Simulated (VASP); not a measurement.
Hf3Au: single point with PBEsol

Hf3Au:

```
Hf Au
1.0
     4.36511    0.00000    0.00000
     0.00000    4.36511    0.00000
     0.00000    0.00000    4.36511
Hf Au
3 1
Direct
  0.50000 0.00000 0.00000
  0.00000 0.50000 0.00000
  0.00000 0.00000 0.50000
  0.50000 0.50000 0.50000
```

```yaml
Program: VASP 6.6.1
Task: single point
Functional: PBEsol
Potentials_or_basis: VASP PAW PBE potentials, release 64 (Hf_pv, Au)
Cutoff: 520 eV
k_mesh: 5 × 5 × 5
Occupations: methfessel-paxton, width 0.1 eV
Spin: no spin polarisation
```

* Pressure: -7.2 GPa
* Band gap on the k mesh: zero (an odd number of electrons rules out a gap without spin polarisation)

Levels at points of the mesh, in eV from the Fermi level:
| k point | band 19 | band 20 | band 21 | band 22 | band 23 | band 24 |
| --- | --- | --- | --- | --- | --- | --- |
| (0.00, 0.00, 0.00) | -0.56 | 0.07 | 0.07 | 2.18 | 2.18 | 2.18 |

It took 18 s on 1 thread of AMD EPYC 7R13 Processor (Zen 3) (shared host), peak memory 0.15 GiB.

Caveat: the cell stands under tension; the PAW data sets were made with another functional, which shifts forces and pressure a little; spin-orbit coupling is left out, which moves the levels of the heavy elements.
